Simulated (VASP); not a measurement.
# SmCd (Pm-3m) in VASP: single point with PBEsol

Aim: the single point of SmCd with PBEsol.

Program: VASP 6.6.1. These are calculated values, not measurements. Logs are shortened: lines on timing, memory, paths and dates and some standing lists are left out, and cuts for length are marked.

**1. The cell of the first run**

The structure is cubic, space group Pm-3m (No. 221). The conventional cell has a = 3.799 Å, b = 3.799 Å, c = 3.799 Å, α = 90.00°, β = 90.00°, γ = 90.00°. Sm (site symmetry m-3m) has 8 Cd at 3.29 Å and 6 Sm at 3.80 Å within 4.3 Å. Cd (site symmetry m-3m) has 8 Sm at 3.29 Å and 6 Cd at 3.80 Å within 4.3 Å.

**2. Single point, PBEsol, collinear spin, ferromagnetic start**

INCAR reads:

```
SYSTEM = SmCd
PREC     = Accurate       ! precision mode
ENCUT    = 520            ! plane-wave cutoff, eV
EDIFF    = 1E-6           ! SCF threshold, eV
ISMEAR   = -1             ! smearing method
SIGMA    = 0.05           ! smearing width, eV
LREAL    = .FALSE.        ! projectors in reciprocal space
LASPH    = .TRUE.         ! aspherical terms in the spheres
NELM     = 150            ! most SCF steps
ALGO     = Normal         ! electronic algorithm
ISIF     = 2              ! what is computed and relaxed
LWAVE    = .FALSE.        ! write WAVECAR
LCHARG   = .FALSE.        ! write CHGCAR
ISPIN    = 2              ! spin polarisation
MAGMOM   = 5 0            ! initial moments
LORBIT   = 11             ! projections on sites
LMAXMIX  = 6              ! l up to which the mixer works
GGA      = PS             ! functional
NBANDS   = 25             ! bands
```

KPOINTS reads:

```
regular mesh
0
G
  11 11 11
  0 0 0
```

POSCAR reads:

```
SmCd
1.0
    3.7992873000      0.0000000000      0.0000000000
    0.0000000000      3.7992873000      0.0000000000
    0.0000000000      0.0000000000      3.7992873000
Sm Cd
1 1
Direct
    0.5000000000      0.5000000000      0.5000000000
    0.0000000000      0.0000000000      0.0000000000
```

Potentials or basis: VASP PAW PBE potentials, release 64 (Sm, Cd).

Started as:

```
$ cat potpaw_PBE.64/Sm/POTCAR potpaw_PBE.64/Cd/POTCAR > POTCAR
$ mpirun -np 1 vasp_std > vasp.out
```

OUTCAR:

```text
SYSTEM = SmCd
   PREC = Accurate
   ENCUT = 520
   EDIFF = 1E-6
   ISMEAR = -1
   LREAL = .FALSE.
   LASPH = .TRUE.
   NELM = 150
   ISIF = 2
   ISPIN = 2
   LORBIT = 11
   GGA = PS

 ion  position               nearest neighbor table
   1  0.500  0.500  0.500-   2 3.29   2 3.29   2 3.29   2 3.29   2 3.29   2 3.29   2 3.29   2 3.29

   2  0.000  0.000  0.000-   1 3.29   1 3.29   1 3.29   1 3.29   1 3.29   1 3.29   1 3.29   1 3.29

  LATTYP: Found a simple cubic cell.
 ALAT       =     3.7992873000

  Lattice vectors:

 A1 = (   3.7992873000,   0.0000000000,   0.0000000000)
 A2 = (   0.0000000000,   3.7992873000,   0.0000000000)
 A3 = (   0.0000000000,   0.0000000000,   3.7992873000)

Analysis of symmetry for initial positions (statically):
=====================================================================
 Subroutine PRICEL returns:
 Original cell was already a primitive cell.

 Routine SETGRP: Setting up the symmetry group for a
 simple cubic supercell.

 Subroutine GETGRP returns: Found 48 space group operations
 (whereof 48 operations were pure point group operations)
 out of a pool of 48 trial point group operations.

The static configuration has the point symmetry O_h .

Analysis of symmetry for dynamics (positions and initial velocities):
=====================================================================
 Subroutine PRICEL returns:
 Original cell was already a primitive cell.

 Routine SETGRP: Setting up the symmetry group for a
 simple cubic supercell.

 Subroutine GETGRP returns: Found 48 space group operations
 (whereof 48 operations were pure point group operations)
 out of a pool of 48 trial point group operations.

The dynamic configuration has the point symmetry O_h .

Analysis of structural, dynamic, and magnetic symmetry:
=====================================================================
 Subroutine PRICEL returns:
 Original cell was already a primitive cell.

 Routine SETGRP: Setting up the symmetry group for a
 simple cubic supercell.

 Subroutine GETGRP returns: Found 48 space group operations
 (whereof 48 operations were pure point group operations)
 out of a pool of 48 trial point group operations.

The overall configuration has the point symmetry O_h .

 Subroutine INISYM returns: Found 48 space group operations
 (whereof 48 operations are pure point group operations),
 and found     1 'primitive' translations

----------------------------------------------------------------------------------------

                                     Primitive cell

  volume of cell :      54.8411

  direct lattice vectors                    reciprocal lattice vectors
     3.799287300  0.000000000  0.000000000     0.263207260  0.000000000  0.000000000
     0.000000000  3.799287300  0.000000000     0.000000000  0.263207260  0.000000000
     0.000000000  0.000000000  3.799287300     0.000000000  0.000000000  0.263207260

  length of vectors
     3.799287300  3.799287300  3.799287300     0.263207260  0.263207260  0.263207260

  position of ions in fractional coordinates (direct lattice)
     0.500000000  0.500000000  0.500000000
     0.000000000  0.000000000  0.000000000

  ion indices of the primitive-cell ions
   primitive index   ion index
                 1           1
                 2           2

----------------------------------------------------------------------------------------

 KPOINTS: regular mesh

Automatic generation of k-mesh.
 Grid dimensions read from file:
 generate k-points for:   11   11   11

 Generating k-lattice:

  Cartesian coordinates                     Fractional coordinates (reciprocal lattice)
     0.023927933  0.000000000  0.000000000     0.090909091  0.000000000  0.000000000
     0.000000000  0.023927933  0.000000000     0.000000000  0.090909091  0.000000000
     0.000000000  0.000000000  0.023927933     0.000000000  0.000000000  0.090909091

  Length of vectors
     0.023927933  0.023927933  0.023927933

  Shift w.r.t. Gamma in fractional coordinates (k-lattice)
     0.000000000  0.000000000  0.000000000

 Subroutine IBZKPT returns following result:
 ===========================================

 Found     56 irreducible k-points:

 Following reciprocal coordinates:
            Coordinates               Weight
  0.000000  0.000000  0.000000      1.000000
  0.090909  0.000000  0.000000      6.000000
  0.181818  0.000000  0.000000      6.000000
  0.272727  0.000000  0.000000      6.000000
  0.363636  0.000000  0.000000      6.000000
  0.454545  0.000000  0.000000      6.000000
[... 16 lines left out ...]
  0.181818  0.090909  0.090909     24.000000
  0.272727  0.090909  0.090909     24.000000
 [... further k-points ...]
   k-points           NKPTS =     56   k-points in BZ     NKDIM =     56   number of bands    NBANDS=     25
   number of dos      NEDOS =    301   number of ions     NIONS =      2
   total plane-waves  NPLWV =  21952
   dimension x,y,z NGX =    28 NGY =   28 NGZ =   28
   dimension x,y,z NGXF=    56 NGYF=   56 NGZF=   56
   ions per type =               1   1
   NGX,Y,Z   is equivalent  to a cutoff of  12.25, 12.25, 12.25 a.u.
   NGXF,Y,Z  is equivalent  to a cutoff of  24.50, 24.50, 24.50 a.u.
 SYSTEM =  SmCd
   PREC   = accura    normal or accurate (medium, high low for compatibility)
   ISTART =      0    job   : 0-new  1-cont  2-samecut
   ICHARG =      2    charge: 1-file 2-atom 10-const
   ISPIN  =      2    spin polarized calculation?
   LNONCOLLINEAR =      F non collinear calculations
   LSORBIT =      F    spin-orbit coupling
   LASPH  =      T    aspherical Exc in radial PAW
   ENCUT  =  520.0 eV  38.22 Ry    6.18 a.u.   7.06  7.06  7.06*2*pi/ulx,y,z
   NELM   =    150;   NELMIN=  2; NELMDL= -5     # of ELM steps
   EDIFF  = 0.1E-05   stopping-criterion for ELM
   LREAL  =      F    real-space projection
   EDIFFG = 0.1E-04   stopping-criterion for IOM
   NSW    =      0    number of steps for IOM
   IBRION =     -1    ionic relax: 0-MD 1-quasi-New 2-CG
   NFREE  =      0    steps in history (QN), initial steepest desc. (CG)
   ISIF   =      2    stress and relaxation
   ISYM   =      2    0-nonsym 1-usesym 2-fastsym
   POTIM  = 0.5000    time-step for ionic-motion
   TEBEG  =    0.0;   TEEND  =   0.0 temperature during run
   PSTRESS=    0.0 pullay stress
   NELECT =      28.0000    total number of electrons
   NUPDOWN=      -1.0000    fix difference up-down
   EMIN   =  10.00;   EMAX   =-10.00  energy-range for DOS
   EFERMI =   0.00;   METHOD = LEGACY
   ISMEAR =    -1;   SIGMA  =   0.05  broadening in eV -4-tet -1-fermi 0-gaus
   EFERMI_NEDOS =   21; number of points for ismear=-14 and -15
   IALGO  =     38    algorithm
   IMIX   =      4    mixing-type and parameters
     AMIX     =   0.40;   BMIX     =  1.00
     AMIX_MAG =   1.60;   BMIX_MAG =  1.00
  volume/ion in A,a.u.               =      27.42       185.04
  Fermi-wavevector in a.u.,A,eV,Ry     =   1.308455  2.472621 23.293906  1.712054
  Thomas-Fermi vector in A             =   2.439120
   LORBIT       =     11    0 simple, 1 ext, 2 COOP (PROOUT), +10 PAW based schemes
   GGA     = PS    functional components
   LHFCALC =     F    Hartree Fock is set to
   AEXX    =    0.0000 exact exchange contribution
   IVDW    =     0    specifies the selected vdW correction
   LEPSILON=     F    determine dielectric tensor
   LRPA    =     F    only Hartree local field effects (RPA)
 spin polarized calculation
  energy-cutoff  :      520.00
  volume of cell :       54.84
 maximum number of plane-waves:      1492
   NGX = 15   NGY = 15   NGZ = 15

 number of electron      28.0000004 magnetization       5.9522770

 Free energy of the ion-electron system (eV)
  ---------------------------------------------------
  ext. energy  EPLUGINS =         0.00000000
  ---------------------------------------------------
  free energy    TOTEN  =       -11.54772944 eV

  energy without entropy =      -11.46943225  energy(sigma->0) =      -11.50858084

 E-fermi :   2.8358     XC(G=0): -10.4910

 val. band max:        2.8340595831   @ k =   0.3636   0.3636   0.0000
 cond. band min:       2.8360068993   @ k =   0.4545   0.4545   0.3636
 fundamental gap:      0.0019473162
 Fermi energy:         2.8358376831

 spin component 1

 k-point     1 :       0.0000    0.0000    0.0000
  band No.  band energies     occupation
      1     -37.1642      1.00000
      2     -16.6339      1.00000
      3     -16.6339      1.00000
      4     -16.6339      1.00000
      5      -5.9011      1.00000
      6      -5.9011      1.00000
[... 17 lines left out ...]
     24       7.6730      0.00000
     25       7.6730      0.00000

 k-point     2 :       0.0909    0.0000    0.0000
  band No.  band energies     occupation
      1     -37.1627      1.00000
      2     -16.6665      1.00000
      3     -16.6317      1.00000
      4     -16.6317      1.00000
      5      -5.8966      1.00000
      6      -5.8786      1.00000
[... 17 lines left out ...]
     24       8.5482      0.00000
     25       8.5482      0.00000

 k-point     3 :       0.1818    0.0000    0.0000
  band No.  band energies     occupation
      1     -37.1584      1.00000
      2     -16.7526      1.00000
      3     -16.6256      1.00000
      4     -16.6256      1.00000
      5      -5.8847      1.00000
      6      -5.8183      1.00000
[... 552 lines left out ...]
 k-point    23 :       0.1818    0.0909    0.0909
  band No.  band energies     occupation
      1     -37.1552      1.00000
      2     -16.7466      1.00000
      3     -16.6562      1.00000
      4     -16.6520      1.00000
      5      -5.8517      1.00000
      6      -5.8021      1.00000
[... 17 lines left out ...]
     24       9.3309      0.00000
     25       9.5888      0.00000

 k-point    24 :       0.2727    0.0909    0.0909
  band No.  band energies     occupation
      1     -37.1497      1.00000
      2     -16.8544      1.00000
      3     -16.6465      1.00000
      4     -16.6438      1.00000
      5      -5.8387      1.00000
      6      -5.7248      1.00000
[... 17 lines left out ...]
     24       9.9776      0.00000
     25      10.6224      0.00000

 [... further k-points ...]

 spin component 2

 k-point     1 :       0.0000    0.0000    0.0000
  band No.  band energies     occupation
      1     -34.5906      1.00000
      2     -14.7149      1.00000
      3     -14.7149      1.00000
      4     -14.7149      1.00000
      5      -5.8804      1.00000
      6      -5.8804      1.00000
[... 17 lines left out ...]
     24       8.5371      0.00000
     25       8.5371      0.00000

 k-point     2 :       0.0909    0.0000    0.0000
  band No.  band energies     occupation
      1     -34.5886      1.00000
      2     -14.7556      1.00000
      3     -14.7123      1.00000
      4     -14.7123      1.00000
      5      -5.8764      1.00000
      6      -5.8580      1.00000
[... 17 lines left out ...]
     24       9.3728      0.00000
     25       9.3728      0.00000

 k-point     3 :       0.1818    0.0000    0.0000
  band No.  band energies     occupation
      1     -34.5833      1.00000
      2     -14.8624      1.00000
      3     -14.7051      1.00000
      4     -14.7051      1.00000
      5      -5.8656      1.00000
      6      -5.7976      1.00000
[... 552 lines left out ...]
 k-point    23 :       0.1818    0.0909    0.0909
  band No.  band energies     occupation
      1     -34.5794      1.00000
      2     -14.8551      1.00000
      3     -14.7433      1.00000
      4     -14.7372      1.00000
      5      -5.8329      1.00000
      6      -5.7824      1.00000
[... 17 lines left out ...]
     24      10.1544      0.00000
     25      10.3651      0.00000

 k-point    24 :       0.2727    0.0909    0.0909
  band No.  band energies     occupation
      1     -34.5725      1.00000
      2     -14.9873      1.00000
      3     -14.7312      1.00000
      4     -14.7274      1.00000
      5      -5.8215      1.00000
      6      -5.7055      1.00000
[... 17 lines left out ...]
     24      10.7401      0.00000
     25      11.3596      0.00000

 [... further k-points ...]
[... 5 lines left out ...]
  --------------------------------------------------------------------------------------
  -------------------------------------------------------------------------------------
  Total        0.1559457      0.1559457      0.1559457      0.0000000     -0.0000000      0.0000000
  in kB        4.5559369      4.5559369      4.5559369      0.0000000     -0.0000000      0.0000000
  external PRESSURE =       4.5559369 kB  Pullay stress =       0.0000000 kB

 VOLUME and BASIS-vectors are now :
 -----------------------------------------------------------------------------
  energy-cutoff  :      520.00
  volume of cell :       54.84
      direct lattice vectors                 reciprocal lattice vectors
     3.799287300  0.000000000  0.000000000     0.263207260  0.000000000  0.000000000
     0.000000000  3.799287300  0.000000000     0.000000000  0.263207260  0.000000000
     0.000000000  0.000000000  3.799287300     0.000000000  0.000000000  0.263207260

 POSITION                                       TOTAL-FORCE (eV/Angst)
 -----------------------------------------------------------------------------------
      1.89964      1.89964      1.89964         0.000000      0.000000      0.000000
      0.00000      0.00000      0.00000         0.000000      0.000000      0.000000
 -----------------------------------------------------------------------------------
    total drift:                                0.000000      0.000000      0.000000

  FREE ENERGIE OF THE ION-ELECTRON SYSTEM (eV)
  ---------------------------------------------------
  free  energy   TOTEN  =       -11.5477294405 eV

  energy  without entropy=      -11.4694322482  energy(sigma->0) =      -11.50858084

 total charge

# of ion       s       p       d       f       tot
--------------------------------------------------
    1        2.050   5.621   0.387   5.527  13.585
    2        0.630   0.317   9.438   0.000  10.384
--------------------------------------------------
tot          2.680   5.938   9.825   5.527  23.969

 magnetization (x)

# of ion       s       p       d       f       tot
--------------------------------------------------
    1       -0.010  -0.074   0.083   5.505   5.505
    2       -0.014   0.022   0.005   0.000   0.014
--------------------------------------------------
tot         -0.024  -0.052   0.088   5.505   5.518
```

It took 4.7 min on 1 thread of AMD EPYC 7R43 (Zen 3), shared host; peak memory 0.24 GiB.

Results:

```yaml
Free_energy: -11.5477 eV
Pressure: 0.5 GPa
Net_moment: 5.95 μB per cell
Site_moments: Sm +5.50; Cd +0.01 μB
Valence_electrons_inside_the_program's_atomic_spheres: Sm 13.59; Cd 10.38
```

Caveat: the magnetic or orbital state may not be the lowest; the PAW data sets were made with another functional, which shifts forces and pressure a little; spin-orbit coupling is left out, which moves the levels of the heavy elements; semilocal functionals describe open f shells poorly, which spoils levels, moments and volumes. The state reached can hang on the start; a lower one may exist.
